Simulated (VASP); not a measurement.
Input of a VASP 6.6.1 run:

File INCAR:

```
SYSTEM = Li12YAl3H24
ALGO = Fast
EDIFF = 1E-8
ENCUT = 520
GGA = PE
ISIF = 2
ISMEAR = -1
LASPH = .True.
LCHARG = .False.
LEFG = .True.
LREAL = Auto
LWAVE = .False.
NBANDS = 66
NELM = 100
PREC = Accurate
SIGMA = 0.01
```

Contents of KPOINTS:

```
k-points
0
Gamma
  3 3 3
  0 0 0
```

Contents of POSCAR:

```
Li12YAl3H24
1.0
   -4.0355850000     -2.3299460861      6.3420000000
    4.0355850000     -2.3299460861      6.3420000000
    0.0000000000      4.6598921722      6.3420000000
Li Y Al H
12 1 3 24
Direct
    0.1879500000      0.8771500000      0.3715500000
    0.6879500000      0.3771500000      0.8715500000
    0.3715500000      0.1879500000      0.8771500000
    0.8715500000      0.6879500000      0.3771500000
    0.8771500000      0.3715500000      0.1879500000
    0.3771500000      0.8715500000      0.6879500000
    0.3120500000      0.6228500000      0.1284500000
    0.8120500000      0.1228500000      0.6284500000
    0.1284500000      0.3120500000      0.6228500000
    0.6284500000      0.8120500000      0.1228500000
    0.6228500000      0.1284500000      0.3120500000
    0.1228500000      0.6284500000      0.8120500000
    0.2500000000      0.2500000000      0.2500000000
    0.7500000000      0.7500000000      0.7500000000
    0.0000000000      0.0000000000      0.0000000000
    0.5000000000      0.5000000000      0.5000000000
    0.7170500000      0.5779500000      0.3560500000
    0.2170500000      0.0779500000      0.8560500000
    0.3560500000      0.7170500000      0.5779500000
    0.8560500000      0.2170500000      0.0779500000
    0.5779500000      0.3560500000      0.7170500000
    0.0779500000      0.8560500000      0.2170500000
    0.7829500000      0.9220500000      0.1439500000
    0.2829500000      0.4220500000      0.6439500000
    0.1439500000      0.7829500000      0.9220500000
    0.6439500000      0.2829500000      0.4220500000
    0.9220500000      0.1439500000      0.7829500000
    0.4220500000      0.6439500000      0.2829500000
    0.0368000000      0.1712000000      0.3770000000
    0.5368000000      0.6712000000      0.8770000000
    0.3770000000      0.0368000000      0.1712000000
    0.8770000000      0.5368000000      0.6712000000
    0.1712000000      0.3770000000      0.0368000000
    0.6712000000      0.8770000000      0.5368000000
    0.4632000000      0.3288000000      0.1230000000
    0.9632000000      0.8288000000      0.6230000000
    0.1230000000      0.4632000000      0.3288000000
    0.6230000000      0.9632000000      0.8288000000
    0.3288000000      0.1230000000      0.4632000000
    0.8288000000      0.6230000000      0.9632000000
```

Potentials or basis: VASP PAW PBE potentials, release 64 (Li_sv, Y_sv, Al, H).

Run with:

```bash
$ cat potpaw_PBE.64/Li_sv/POTCAR potpaw_PBE.64/Y_sv/POTCAR potpaw_PBE.64/Al/POTCAR potpaw_PBE.64/H/POTCAR > POTCAR
$ mpirun -np 1 vasp_std > vasp.out
```

Question: Estimate the band gap on the k mesh.

Answer: 2.16 eV, indirect (least direct gap 2.44 eV).

Question: What does it give for the largest force?

Answer: 4.289 eV/Å.

Forces on the atoms (eV/Å):
```
Li  -0.266  0.278 -0.458
Li   0.041  0.023  0.142
Li  -0.108 -0.369 -0.458
Li  -0.040  0.024  0.142
Li   0.373  0.091 -0.458
Li  -0.001 -0.047  0.142
Li   0.266 -0.278  0.458
Li  -0.041 -0.023 -0.142
Li   0.108  0.369  0.458
Li   0.040 -0.024 -0.142
Li  -0.373 -0.091  0.458
Li   0.001  0.047 -0.142
Y    0.000  0.000  0.000
Al   0.000  0.000  0.000
Al   0.000  0.000  0.228
Al   0.000  0.000 -0.228
H   -0.067 -0.042 -0.023
H    0.034  0.002 -0.086
H    0.070 -0.037 -0.023
H   -0.019  0.028 -0.086
H   -0.002  0.079 -0.023
H   -0.015 -0.030 -0.086
H    0.067  0.042  0.023
H   -0.034 -0.002  0.086
H   -0.070  0.037  0.023
H    0.019 -0.028  0.086
H    0.002 -0.079  0.023
H    0.015  0.030  0.086
H    1.319  2.983 -2.785
H    0.098  0.089 -0.112
H   -3.243 -0.350 -2.785
H   -0.127  0.041 -0.112
H    1.924 -2.634 -2.785
H    0.028 -0.130 -0.112
H   -1.319 -2.983  2.785
H   -0.098 -0.089  0.112
H    3.243  0.350  2.785
H    0.127 -0.041  0.112
H   -1.924  2.634  2.785
H   -0.028  0.130  0.112
```

 As with any semilocal functional, this PBE gap is likely too small.

Cost: the VASP run behind this (40 atoms in its input) took 27 min of wall time on one MPI rank of Intel Xeon Platinum 8259CL (Skylake/Cascade Lake). The host was shared with other jobs, which can slow a run.
